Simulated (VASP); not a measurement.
# BaAlGeH (P3m1) in VASP: single point with PBEsol

Aim: the single point of BaAlGeH with PBEsol.

Everything below comes from runs of VASP 6.6.1. Logs are shortened: lines on timing, memory, paths and dates and some standing lists are left out, and cuts for length are marked.

**1. The cell of the first run**

Symmetry: P3m1, No. 156, trigonal system. The conventional cell has a = 4.345 Å, b = 4.345 Å, c = 5.216 Å, α = 90.00°, β = 90.00°, γ = 120.00°. Ba (site symmetry 3m) has 3 H at 2.60 Å and 3 Ge at 3.45 Å and 3 Al at 3.47 Å within 3.5 Å. Al (site symmetry 3m) has 1 H at 1.73 Å within 2.3 Å. Ge (site symmetry 3m) has 3 Al at 2.55 Å and 3 H at 3.31 Å and 3 Ba at 3.45 Å within 3.5 Å. Within 2.3 Å of H (site symmetry 3m) lie 1 Al at 1.73 Å.

**2. Single point, PBEsol**

File INCAR:

```
SYSTEM = BaAlGeH
  PREC = Accurate
  ENCUT = 500
  EDIFF = 1E-6
  ISMEAR = 0
  SIGMA = 0.15
  LREAL = .False.
  LASPH = .True.
  NELM = 120
  ALGO = Normal
  ISIF = 2
  LWAVE = .False.
  LCHARG = .True.
  GGA = PS
  LELF = .True.
  LVHAR = .True.
  NBANDS = 22
  GGA_COMPAT = .False.
```

File KPOINTS:

```
regular mesh
0
Gamma
  6 6 5
  0 0 0
```

File POSCAR:

```
BaAlGeH
1.0
    4.3448400000      0.0000000000      0.0000000000
   -2.1724200000      3.7627420000      0.0000000000
    0.0000000000      0.0000000000      5.2160600000
Ba Al Ge H
1 1 1 1
Direct
    0.0000000000      0.0000000000      0.0000000000
    0.6666666667      0.3333333333      0.5395000000
    0.3333333333      0.6666666667      0.4551000000
    0.6666666667      0.3333333333      0.8703000000
```

Potentials or basis: VASP PAW PBE potentials, release 64 (Ba_sv, Al, Ge_d, H).

Started as:

```bash
cat potpaw_PBE.64/Ba_sv/POTCAR potpaw_PBE.64/Al/POTCAR potpaw_PBE.64/Ge_d/POTCAR potpaw_PBE.64/H/POTCAR > POTCAR
mpirun -np 1 vasp_std > vasp.out
```

OUTCAR:

```text
SYSTEM = BaAlGeH
   PREC = Accurate
   ENCUT = 500
   EDIFF = 1E-6
   ISMEAR = 0
   LREAL = .False.
   LASPH = .True.
   NELM = 120
   ISIF = 2
   GGA = PS

 ion  position               nearest neighbor table
   1  0.000  0.000  0.000-   4 2.60   4 2.60   4 2.60   3 3.45   3 3.45   3 3.45   2 3.47   2 3.47
                             2 3.47   2 3.77   2 3.77   2 3.77   3 3.79   3 3.79   3 3.79
   2  0.667  0.333  0.539-   4 1.73   3 2.55   3 2.55   3 2.55   1 3.47   1 3.47   1 3.47   1 3.77
                             1 3.77   1 3.77
   3  0.333  0.667  0.455-   2 2.55   2 2.55   2 2.55   1 3.45   1 3.45   1 3.45   1 3.79   1 3.79
                             1 3.79
   4  0.667  0.333  0.870-   2 1.73   1 2.60   1 2.60   1 2.60

  LATTYP: Found a hexagonal cell.
 ALAT       =     4.3448400000
 C/A-ratio  =     1.2005183160

  Lattice vectors:

 A1 = (   4.3448400000,   0.0000000000,   0.0000000000)
 A2 = (  -2.1724200000,   3.7627420000,   0.0000000000)
 A3 = (   0.0000000000,   0.0000000000,   5.2160600000)

Analysis of symmetry for initial positions (statically):
=====================================================================
 Subroutine PRICEL returns:
 Original cell was already a primitive cell.

 Routine SETGRP: Setting up the symmetry group for a
 hexagonal supercell.

 Subroutine GETGRP returns: Found  6 space group operations
 (whereof  6 operations were pure point group operations)
 out of a pool of 24 trial point group operations.

The static configuration has the point symmetry C_3v.

Analysis of symmetry for dynamics (positions and initial velocities):
=====================================================================
 Subroutine PRICEL returns:
 Original cell was already a primitive cell.

 Routine SETGRP: Setting up the symmetry group for a
 hexagonal supercell.

 Subroutine GETGRP returns: Found  6 space group operations
 (whereof  6 operations were pure point group operations)
 out of a pool of 24 trial point group operations.

The dynamic configuration has the point symmetry C_3v.

 Subroutine INISYM returns: Found  6 space group operations
 (whereof  6 operations are pure point group operations),
 and found     1 'primitive' translations

----------------------------------------------------------------------------------------

                                     Primitive cell

  volume of cell :      85.2748

  direct lattice vectors                    reciprocal lattice vectors
     4.344840000  0.000000000  0.000000000     0.230158073  0.132881819  0.000000000
    -2.172420000  3.762742000  0.000000000     0.000000000  0.265763637  0.000000000
     0.000000000  0.000000000  5.216060000     0.000000000  0.000000000  0.191715586

  length of vectors
     4.344840000  4.344840160  5.216060000     0.265763647  0.265763637  0.191715586

  position of ions in fractional coordinates (direct lattice)
     0.000000000  0.000000000  0.000000000
     0.666666667  0.333333333  0.539500000
     0.333333333  0.666666667  0.455100000
     0.666666667  0.333333333  0.870300000

  ion indices of the primitive-cell ions
   primitive index   ion index
                 1           1
                 2           2
                 3           3
                 4           4

----------------------------------------------------------------------------------------

 KPOINTS: regular mesh

Automatic generation of k-mesh.
 Grid dimensions read from file:
 generate k-points for:    6    6    5

 Generating k-lattice:

  Cartesian coordinates                     Fractional coordinates (reciprocal lattice)
     0.038359679  0.022146970  0.000000000     0.166666667  0.000000000  0.000000000
     0.000000000  0.044293940  0.000000000     0.000000000  0.166666667  0.000000000
     0.000000000  0.000000000  0.038343117     0.000000000  0.000000000  0.200000000

  Length of vectors
     0.044293941  0.044293940  0.038343117

  Shift w.r.t. Gamma in fractional coordinates (k-lattice)
     0.000000000  0.000000000  0.000000000

 Subroutine IBZKPT returns following result:
 ===========================================

 Found     27 irreducible k-points:

 Following reciprocal coordinates:
            Coordinates               Weight
  0.000000  0.000000  0.000000      1.000000
  0.166667  0.000000  0.000000      6.000000
  0.333333  0.000000  0.000000      6.000000
  0.500000  0.000000  0.000000      3.000000
  0.166667  0.166667  0.000000      6.000000
  0.333333  0.166667  0.000000     12.000000
[... 16 lines left out ...]
  0.500000  0.000000  0.400000      6.000000
  0.166667  0.166667  0.400000     12.000000
 [... further k-points ...]
   k-points           NKPTS =     27   k-points in BZ     NKDIM =     27   number of bands    NBANDS=     22
   number of dos      NEDOS =    301   number of ions     NIONS =      4
   total plane-waves  NPLWV =  40960
   dimension x,y,z NGX =    32 NGY =   32 NGZ =   40
   dimension x,y,z NGXF=    64 NGYF=   64 NGZF=   80
   ions per type =               1   1   1   1
   NGX,Y,Z   is equivalent  to a cutoff of  12.24, 12.24, 12.75 a.u.
   NGXF,Y,Z  is equivalent  to a cutoff of  24.49, 24.49, 25.50 a.u.
 SYSTEM =  BaAlGeH
   PREC   = accura    normal or accurate (medium, high low for compatibility)
   ISTART =      0    job   : 0-new  1-cont  2-samecut
   ICHARG =      2    charge: 1-file 2-atom 10-const
   ISPIN  =      1    spin polarized calculation?
   LNONCOLLINEAR =      F non collinear calculations
   LSORBIT =      F    spin-orbit coupling
   LASPH  =      T    aspherical Exc in radial PAW
   ENCUT  =  500.0 eV  36.75 Ry    6.06 a.u.   7.92  7.92  9.51*2*pi/ulx,y,z
   NELM   =    120;   NELMIN=  2; NELMDL= -5     # of ELM steps
   EDIFF  = 0.1E-05   stopping-criterion for ELM
   LREAL  =      F    real-space projection
   EDIFFG = 0.1E-04   stopping-criterion for IOM
   NSW    =      0    number of steps for IOM
   IBRION =     -1    ionic relax: 0-MD 1-quasi-New 2-CG
   NFREE  =      0    steps in history (QN), initial steepest desc. (CG)
   ISIF   =      2    stress and relaxation
   ISYM   =      2    0-nonsym 1-usesym 2-fastsym
   POTIM  = 0.5000    time-step for ionic-motion
   TEBEG  =    0.0;   TEEND  =   0.0 temperature during run
   PSTRESS=    0.0 pullay stress
   NELECT =      28.0000    total number of electrons
   NUPDOWN=      -1.0000    fix difference up-down
   EMIN   =  10.00;   EMAX   =-10.00  energy-range for DOS
   EFERMI =   0.00;   METHOD = LEGACY
   ISMEAR =     0;   SIGMA  =   0.15  broadening in eV -4-tet -1-fermi 0-gaus
   EFERMI_NEDOS =   21; number of points for ismear=-14 and -15
   IALGO  =     38    algorithm
   IMIX   =      4    mixing-type and parameters
     AMIX     =   0.40;   BMIX     =  1.00
     AMIX_MAG =   1.60;   BMIX_MAG =  1.00
  volume/ion in A,a.u.               =      21.32       143.87
  Fermi-wavevector in a.u.,A,eV,Ry     =   1.129416  2.134287 17.355324  1.275580
  Thomas-Fermi vector in A             =   2.266109
   LORBIT       =      0    0 simple, 1 ext, 2 COOP (PROOUT), +10 PAW based schemes
   GGA     = PS    functional components
   LHFCALC =     F    Hartree Fock is set to
   AEXX    =    0.0000 exact exchange contribution
   IVDW    =     0    specifies the selected vdW correction
   LEPSILON=     F    determine dielectric tensor
   LRPA    =     F    only Hartree local field effects (RPA)
 non-spin polarized calculation
 Gauss-broadening in eV      SIGMA  =   0.15
  energy-cutoff  :      500.00
  volume of cell :       85.27
 maximum number of plane-waves:      2190
   NGX = 15   NGY = 15   NGZ = 19

 number of electron      28.0000001 magnetization

 Free energy of the ion-electron system (eV)
  ---------------------------------------------------
  ext. energy  EPLUGINS =         0.00000000
  ---------------------------------------------------
  free energy    TOTEN  =       -16.62324961 eV

  energy without entropy =      -16.62324872  energy(sigma->0) =      -16.62324916

 E-fermi :   3.8838     XC(G=0):  -9.5478

 val. band max:        3.4409394714   @ k =   0.0000   0.0000   0.4000
 cond. band min:       4.3239878027   @ k =   0.5000   0.0000   0.0000
 fundamental gap:      0.8830483313
 Fermi energy:         3.8838333700

 k-point     1 :       0.0000    0.0000    0.0000
  band No.  band energies     occupation
      1     -23.7481      2.00000
      2     -19.7497      2.00000
      3     -19.7497      2.00000
      4     -19.7131      2.00000
      5     -19.7131      2.00000
      6     -19.7116      2.00000
[... 14 lines left out ...]
     21       7.9252      0.00000
     22       8.0000      0.00000

 k-point     2 :       0.1667    0.0000    0.0000
  band No.  band energies     occupation
      1     -23.7362      2.00000
      2     -19.7497      2.00000
      3     -19.7489      2.00000
      4     -19.7134      2.00000
      5     -19.7131      2.00000
      6     -19.7111      2.00000
[... 14 lines left out ...]
     21       8.7172      0.00000
     22       8.9220      0.00000

 k-point     3 :       0.3333    0.0000    0.0000
  band No.  band energies     occupation
      1     -23.7122      2.00000
      2     -19.7499      2.00000
      3     -19.7474      2.00000
      4     -19.7140      2.00000
      5     -19.7132      2.00000
      6     -19.7102      2.00000
[... 14 lines left out ...]
     21      10.3601      0.00000
     22      11.0416      0.00000
[... 476 lines left out ...]
 k-point    23 :       0.5000    0.0000    0.4000
  band No.  band energies     occupation
      1     -23.6982      2.00000
      2     -19.7501      2.00000
      3     -19.7466      2.00000
      4     -19.7137      2.00000
      5     -19.7134      2.00000
      6     -19.7095      2.00000
[... 14 lines left out ...]
     21      10.2564      0.00000
     22      10.3537      0.00000

 k-point    24 :       0.1667    0.1667    0.4000
  band No.  band energies     occupation
      1     -23.7159      2.00000
      2     -19.7497      2.00000
      3     -19.7480      2.00000
      4     -19.7136      2.00000
      5     -19.7133      2.00000
      6     -19.7102      2.00000
[... 14 lines left out ...]
     21       9.6943      0.00000
     22      10.5408      0.00000

 [... further k-points ...]

------------------------ aborting loop because EDIFF is reached ----------------------------------------

  FORCE on cell =-STRESS in cart. coord.  units (eV):
  Direction    XX          YY          ZZ          XY          YZ          ZX
  --------------------------------------------------------------------------------------
  -------------------------------------------------------------------------------------
  Total       -0.3742700     -0.3742701     -0.5398632      0.0000000      0.0000000      0.0000000
  in kB       -7.0319348     -7.0319355    -10.1431644      0.0000000      0.0000000      0.0000000
  external PRESSURE =      -8.0690116 kB  Pullay stress =       0.0000000 kB

 VOLUME and BASIS-vectors are now :
 -----------------------------------------------------------------------------
  energy-cutoff  :      500.00
  volume of cell :       85.27
      direct lattice vectors                 reciprocal lattice vectors
     4.344840000  0.000000000  0.000000000     0.230158073  0.132881819  0.000000000
    -2.172420000  3.762742000  0.000000000     0.000000000  0.265763637  0.000000000
     0.000000000  0.000000000  5.216060000     0.000000000  0.000000000  0.191715586

 POSITION                                       TOTAL-FORCE (eV/Angst)
 -----------------------------------------------------------------------------------
      0.00000      0.00000      0.00000        -0.000000      0.000000      0.009583
      2.17242      1.25425      2.81406        -0.000000      0.000000     -0.113707
     -0.00000      2.50849      2.37383         0.000000     -0.000000     -0.019638
      2.17242      1.25425      4.53954         0.000000      0.000000      0.123761
 -----------------------------------------------------------------------------------
    total drift:                                0.000002      0.000001     -0.000440

  FREE ENERGIE OF THE ION-ELECTRON SYSTEM (eV)
  ---------------------------------------------------
  free  energy   TOTEN  =       -16.6232496072 eV

  energy  without entropy=      -16.6232487161  energy(sigma->0) =      -16.62324916
```

It took 39 s on 1 thread of Intel Xeon 8481C, shared host; peak memory 0.23 GiB.

What came out:

```
Free energy            : -16.6232 eV
Pressure               : -0.8 GPa
Largest force          : 0.124 eV/Å
Band gap on the k mesh : 0.88 eV (least direct gap 1.31 eV)
```

Forces in eV/Å, atoms in the order of the input:
```
Ba   0.000  0.000  0.010
Al   0.000  0.000 -0.114
Ge   0.000  0.000 -0.020
H    0.000  0.000  0.124
```

Levels at points of the mesh, in eV from the valence-band top:
| k point | band 12 | band 13 | band 14 | band 15 | band 16 | band 17 |
| --- | --- | --- | --- | --- | --- | --- |
| (0.00, 0.00, 0.00) | -0.69 | -0.34 | -0.34 | 1.23 | 3.41 | 3.41 |
| (0.50, 0.00, 0.00) | -2.97 | -1.00 | -0.44 | 0.88 | 2.45 | 3.13 |

Caveat: the PAW data sets were made with another functional, which shifts forces and pressure a little; spin-orbit coupling is left out, which moves the levels of the heavy elements. A k mesh can miss the band edges.
